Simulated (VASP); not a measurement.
# Be5Au (F-43m) in VASP: a series of runs

The runs below take Be5Au through single point, relaxation of cell and atoms, with PBEsol.

Everything below comes from runs of VASP 6.6.1. Logs are shortened: lines on timing, memory, paths and dates and some standing lists are left out, and cuts for length are marked.

## Step 1: The cell of the first run

Symmetry: F-43m, No. 216, cubic system. The conventional cell has a = 6.010 Å, b = 6.010 Å, c = 6.010 Å, α = 90.00°, β = 90.00°, γ = 90.00°. Be (site symmetry 3m) has 9 Be at 2.12 to 2.49 Å and 3 Au at 2.49 Å within 2.8 Å. Be (site symmetry -43m) has 12 Be at 2.49 Å and 4 Au at 2.60 Å within 3.3 Å. Au (site symmetry -43m) has 16 Be at 2.49 to 2.60 Å within 3.3 Å.

## Step 2: Single point, PBEsol

INCAR reads:

```
SYSTEM = Be5Au
PREC = Accurate ; ENCUT = 600
EDIFF = 1E-6 ; ISMEAR = -1
SIGMA = 0.05 ; LREAL = .False.
LASPH = .True. ; NELM = 120
ALGO = Normal ; ISIF = 2
LWAVE = .False. ; LCHARG = .True.
GGA = PS ; LELF = .True.
LVHAR = .True. ; NBANDS = 20
GGA_COMPAT = .False.
```

KPOINTS reads:

```
Automatic mesh
0
Gamma
  6 6 6
  0 0 0
```

POSCAR reads:

```
Be5Au
1.0
    0.0000000000      3.0050323969      3.0050323969
    3.0050323969      0.0000000000      3.0050323969
    3.0050323969      3.0050323969      0.0000000000
Be Au
5 1
Direct
    0.6245928420      0.6245928420      0.6245928420
    0.1262214740      0.6245928420      0.6245928420
    0.6245928420      0.6245928420      0.1262214740
    0.6245928420      0.1262214740      0.6245928420
    0.2500000000      0.2500000000      0.2500000000
    0.0000000000      0.0000000000      0.0000000000
```

Potentials or basis: VASP PAW PBE potentials, release 64 (Be, Au).

Command:

```console
cat potpaw_PBE.64/Be/POTCAR potpaw_PBE.64/Au/POTCAR > POTCAR
mpirun -np 1 vasp_std > vasp.out
```

OUTCAR:

```text
SYSTEM = Be5Au
   PREC = Accurate
   ENCUT = 600
   EDIFF = 1E-6
   ISMEAR = -1
   LREAL = .False.
   LASPH = .True.
   NELM = 120
   ISIF = 2
   GGA = PS

 ion  position               nearest neighbor table
   1  0.625  0.625  0.625-   2 2.12   3 2.12   4 2.12   2 2.13   4 2.13   3 2.13   6 2.49   6 2.49
                             6 2.49
   2  0.126  0.625  0.625-   1 2.12   3 2.12   4 2.12   4 2.13   3 2.13   1 2.13   6 2.49   6 2.49
                             6 2.49
   3  0.625  0.625  0.126-   1 2.12   2 2.12   4 2.12   4 2.13   2 2.13   1 2.13   6 2.49   6 2.49
                             6 2.49
   4  0.625  0.126  0.625-   1 2.12   2 2.12   3 2.12   2 2.13   3 2.13   1 2.13   6 2.49   6 2.49
                             6 2.49
   5  0.250  0.250  0.250-   6 2.60   6 2.60   6 2.60   6 2.60
   6  0.000  0.000  0.000-   3 2.49   4 2.49   2 2.49   3 2.49   2 2.49   4 2.49   1 2.49   1 2.49
                             1 2.49   2 2.49   3 2.49   4 2.49   5 2.60   5 2.60   5 2.60   5 2.60

  LATTYP: Found a face centered cubic cell.
 ALAT       =     6.0100647938

  Lattice vectors:

 A1 = (   0.0000000000,   3.0050323969,   3.0050323969)
 A2 = (   3.0050323969,   0.0000000000,   3.0050323969)
 A3 = (   3.0050323969,   3.0050323969,   0.0000000000)

Analysis of symmetry for initial positions (statically):
=====================================================================
 Subroutine PRICEL returns:
 Original cell was already a primitive cell.

 Routine SETGRP: Setting up the symmetry group for a
 face centered cubic supercell.

 Subroutine GETGRP returns: Found 24 space group operations
 (whereof 24 operations were pure point group operations)
 out of a pool of 48 trial point group operations.

The static configuration has the point symmetry T_d .

Analysis of symmetry for dynamics (positions and initial velocities):
=====================================================================
 Subroutine PRICEL returns:
 Original cell was already a primitive cell.

 Routine SETGRP: Setting up the symmetry group for a
 face centered cubic supercell.

 Subroutine GETGRP returns: Found 24 space group operations
 (whereof 24 operations were pure point group operations)
 out of a pool of 48 trial point group operations.

The dynamic configuration has the point symmetry T_d .

 Subroutine INISYM returns: Found 24 space group operations
 (whereof 24 operations are pure point group operations),
 and found     1 'primitive' translations

[... 97 lines left out ...]
   IBRION =     -1    ionic relax: 0-MD 1-quasi-New 2-CG
   NFREE  =      0    steps in history (QN), initial steepest desc. (CG)
   ISIF   =      2    stress and relaxation
   ISYM   =      2    0-nonsym 1-usesym 2-fastsym
   POTIM  = 0.5000    time-step for ionic-motion
   TEBEG  =    0.0;   TEEND  =   0.0 temperature during run
   PSTRESS=    0.0 pullay stress
   NELECT =      21.0000    total number of electrons
   NUPDOWN=      -1.0000    fix difference up-down
   EMIN   =  10.00;   EMAX   =-10.00  energy-range for DOS
   EFERMI =   0.00;   METHOD = LEGACY
   ISMEAR =    -1;   SIGMA  =   0.05  broadening in eV -4-tet -1-fermi 0-gaus
   EFERMI_NEDOS =   21; number of points for ismear=-14 and -15
   IALGO  =     38    algorithm
   IMIX   =      4    mixing-type and parameters
     AMIX     =   0.40;   BMIX     =  1.00
     AMIX_MAG =   1.60;   BMIX_MAG =  1.00
  volume/ion in A,a.u.               =       9.05        61.04
  Fermi-wavevector in a.u.,A,eV,Ry     =   1.192950  2.254348 19.362843  1.423129
  Thomas-Fermi vector in A             =   2.328976
   LORBIT       =      0    0 simple, 1 ext, 2 COOP (PROOUT), +10 PAW based schemes
   GGA     = PS    functional components
   LHFCALC =     F    Hartree Fock is set to
   AEXX    =    0.0000 exact exchange contribution
   IVDW    =     0    specifies the selected vdW correction
   LEPSILON=     F    determine dielectric tensor
   LRPA    =     F    only Hartree local field effects (RPA)
 non-spin polarized calculation
  energy-cutoff  :      600.00
  volume of cell :       54.27
 maximum number of plane-waves:      1837
 NGX is ok and might be reduce to    36
   NGX = 17   NGY = 17   NGZ = 17

 number of electron      21.0000001 magnetization

 Free energy of the ion-electron system (eV)
  ---------------------------------------------------
  ext. energy  EPLUGINS =         0.00000000
  ---------------------------------------------------
  free energy    TOTEN  =       -24.63068074 eV

  energy without entropy =      -24.62426274  energy(sigma->0) =      -24.62747174

 E-fermi :   9.0239     XC(G=0): -11.4692

 val. band max:        8.9975021742   @ k =  -0.1667   0.1667   0.0000
 cond. band min:       9.1594820497   @ k =  -0.3333   0.3333   0.1667
 fundamental gap:      0.1619798755
 Fermi energy:         9.0239036185

 k-point     1 :       0.0000    0.0000    0.0000
  band No.  band energies     occupation
      1      -3.0568      2.00000
      2       1.3684      2.00000
      3       1.3684      2.00000
      4       1.3684      2.00000
      5       1.8623      2.00000
      6       1.8623      2.00000
[... 357 lines left out ...]
     19      17.6350      0.00000
     20      18.1422      0.00000

------------------------ aborting loop because EDIFF is reached ----------------------------------------

  FORCE on cell =-STRESS in cart. coord.  units (eV):
  Direction    XX          YY          ZZ          XY          YZ          ZX
  --------------------------------------------------------------------------------------
  -------------------------------------------------------------------------------------
  Total        1.7650648      1.7650648      1.7650648      0.0000000      0.0000000     -0.0000000
  in kB       52.1067221     52.1067221     52.1067221      0.0000000      0.0000000     -0.0000000
  external PRESSURE =      52.1067221 kB  Pullay stress =       0.0000000 kB

 VOLUME and BASIS-vectors are now :
 -----------------------------------------------------------------------------
  energy-cutoff  :      600.00
  volume of cell :       54.27
      direct lattice vectors                 reciprocal lattice vectors
     0.000000000  3.005032397  3.005032397    -0.166387557  0.166387557  0.166387557
     3.005032397  0.000000000  3.005032397     0.166387557 -0.166387557  0.166387557
     3.005032397  3.005032397  0.000000000     0.166387557  0.166387557 -0.166387557

 POSITION                                       TOTAL-FORCE (eV/Angst)
 -----------------------------------------------------------------------------------
      3.75384      3.75384      3.75384        -0.004941     -0.004941     -0.004941
      3.75384      2.25622      2.25622        -0.004941      0.004941      0.004941
      2.25622      2.25622      3.75384         0.004941      0.004941     -0.004941
      2.25622      3.75384      2.25622         0.004941     -0.004941      0.004941
      1.50252      1.50252      1.50252         0.000000     -0.000000      0.000000
      0.00000      0.00000      0.00000         0.000000      0.000000      0.000000
 -----------------------------------------------------------------------------------
    total drift:                               -0.000000     -0.000000     -0.000000

  FREE ENERGIE OF THE ION-ELECTRON SYSTEM (eV)
  ---------------------------------------------------
  free  energy   TOTEN  =       -24.6306807402 eV

  energy  without entropy=      -24.6242627387  energy(sigma->0) =      -24.62747174
```

OSZICAR:

```text
N       E                     dE             d eps       ncg     rms          rms(c)
DAV:   1     0.721952591532E+02    0.72195E+02   -0.97235E+03   640   0.102E+03
DAV:   2    -0.262900449869E+02   -0.98485E+02   -0.93541E+02   720   0.219E+02
DAV:   3    -0.299856184408E+02   -0.36956E+01   -0.36215E+01   904   0.408E+01
DAV:   4    -0.300153453090E+02   -0.29727E-01   -0.29691E-01   748   0.364E+00
DAV:   5    -0.300156362402E+02   -0.29093E-03   -0.29092E-03   832   0.413E-01    0.167E+01
DAV:   6    -0.254069989229E+02    0.46086E+01   -0.29544E+01   668   0.470E+01    0.146E+01
DAV:   7    -0.246974584408E+02    0.70954E+00   -0.26745E+00   708   0.162E+01    0.354E+00
DAV:   8    -0.246451162244E+02    0.52342E-01   -0.21744E-01   756   0.379E+00    0.885E-01
DAV:   9    -0.246315665888E+02    0.13550E-01   -0.13359E-02   764   0.120E+00    0.275E-01
DAV:  10    -0.246306814881E+02    0.88510E-03   -0.10045E-03   760   0.220E-01    0.420E-02
DAV:  11    -0.246306805707E+02    0.91741E-06   -0.36231E-05   800   0.441E-02    0.201E-02
DAV:  12    -0.246306807402E+02   -0.16947E-06   -0.17900E-06   688   0.769E-03
   1 F= -.24630681E+02 E0= -.24627472E+02  d E =-.641800E-02
```

It took 36 s on 1 thread of Intel Xeon 8481C, shared host; peak memory 0.2 GiB.

What came out:

```yaml
Free_energy: -24.6307 eV
Pressure: 5.2 GPa
Largest_force: 0.009 eV/Å
Band_gap_on_the_k_mesh: zero (an odd number of electrons rules out a gap without spin polarisation)
```

Forces on the atoms (eV/Å):
```
Be  -0.005 -0.005 -0.005
Be  -0.005  0.005  0.005
Be   0.005  0.005 -0.005
Be   0.005 -0.005  0.005
Be   0.000  0.000  0.000
Au   0.000  0.000  0.000
```

Caveat: the cell stands under pressure; the PAW data sets were made with another functional, which shifts forces and pressure a little; spin-orbit coupling is left out, which moves the levels of the heavy elements.

## Step 3: Relaxation of cell and atoms, PBEsol, target pressure 5 GPa, at which the enthalpy is minimised

This run uses another cell than the first one, of 9.44 Å³/atom.

INCAR reads:

```
SYSTEM = Be5Au
PREC     = Accurate       ! precision mode
ENCUT    = 600            ! plane-wave cutoff, eV
EDIFF    = 1E-7           ! SCF threshold, eV
ISMEAR   = -1             ! smearing method
SIGMA    = 0.05           ! smearing width, eV
LREAL    = .False.        ! projectors in reciprocal space
LASPH    = .True.         ! aspherical terms in the spheres
NELM     = 120            ! most SCF steps
ALGO     = Normal         ! electronic algorithm
ISIF     = 3              ! what is computed and relaxed
LWAVE    = .False.        ! write WAVECAR
LCHARG   = .False.        ! write CHGCAR
GGA      = PS             ! functional
IBRION   = 2              ! ionic algorithm
NSW      = 80             ! ionic steps
EDIFFG   = -0.01          ! ionic threshold
PSTRESS  = 50.0         
GGA_COMPAT= .False.      
NELMIN   = 4
```

KPOINTS is that of step 2.

POSCAR reads:

```
Be5Au
1.0
    0.0000000000      3.0485000000      3.0485000000
    3.0485000000      0.0000000000      3.0485000000
    3.0485000000      3.0485000000      0.0000000000
Be Au
5 1
Direct
    0.6250000000      0.6250000000      0.6250000000
    0.1250000000      0.6250000000      0.6250000000
    0.6250000000      0.6250000000      0.1250000000
    0.6250000000      0.1250000000      0.6250000000
    0.2500000000      0.2500000000      0.2500000000
    0.0000000000      0.0000000000      0.0000000000
```

Potentials or basis: VASP PAW PBE potentials, release 64 (Be, Au).

Command:

```console
cat potpaw_PBE.64/Be/POTCAR potpaw_PBE.64/Au/POTCAR > POTCAR
mpirun -np 1 vasp_std > vasp.out
```

Run time: 62 s. Hardware: 1 thread of Intel Xeon (Emerald Rapids), shared host; peak memory 0.22 GiB.

The run converged. Its results:

```yaml
Free_energy: -24.6310 eV
Relaxed_volume: 9.05 Å³/atom
Relaxed_cell: a = 4.250 Å, b = 4.250 Å, c = 4.250 Å, α = 60.00°, β = 60.00°, γ = 60.00°
Space_group_after_relaxing_to_0.1_Å: F-43m (No. 216)
Energy_change_on_relaxing_the_run_minimises_the_enthalpy: +4.2 meV/atom
Ionic_steps: 5
Pressure_after_relaxing: 5.2 GPa
Band_gap_on_the_k_mesh: zero (an odd number of electrons rules out a gap without spin polarisation)
```

The path:
| step | energy change (eV) | largest force (eV/Å) | pressure (GPa) | volume (Å³) |
| --- | --- | --- | --- | --- |
| 1 | 0.0000 | 0.0830 | -1.40 | 56.66 |
| 2 | 0.0506 | 0.0214 | 7.22 | 53.62 |
| 3 | 0.0242 | 0.0374 | 5.02 | 54.32 |
| 4 | 0.0257 | 0.0364 | 5.18 | 54.27 |
| 5 | 0.0254 | 0.0066 | 5.15 | 54.28 |

Final structure:
```
CELL_PARAMETERS angstrom
0.00000 3.00511 3.00511
3.00511 0.00000 3.00511
3.00511 3.00511 0.00000
ATOMIC_POSITIONS crystal
Be 0.62453 0.62453 0.62453
Be 0.12640 0.62453 0.62453
Be 0.62453 0.62453 0.12640
Be 0.62453 0.12640 0.62453
Be 0.25000 0.25000 0.25000
Au 0.00000 0.00000 0.00000
```

Levels at points of the mesh, in eV from the Fermi level:
```tsv
k point	band 7	band 8	band 9	band 10	band 11	band 12	band 13	band 14
(0.00, 0.00, 0.00)	-4.48	-1.44	-1.44	-1.44	1.68	1.89	1.89	1.89
(0.50, 0.00, 0.00)	-6.59	-3.88	-2.75	-2.75	0.93	0.93	1.95	4.33
(0.50, 0.50, 0.00)	-6.49	-5.00	-5.00	-3.54	-1.52	4.36	5.25	5.25
```

Caveat: the cell is relaxed towards a set pressure, so the run minimises the enthalpy, not the energy; the PAW data sets were made with another functional, which shifts forces and pressure a little; spin-orbit coupling is left out, which moves the levels of the heavy elements.

The gap in the log of VASP goes by the Fermi energy; the results here count the filled bands.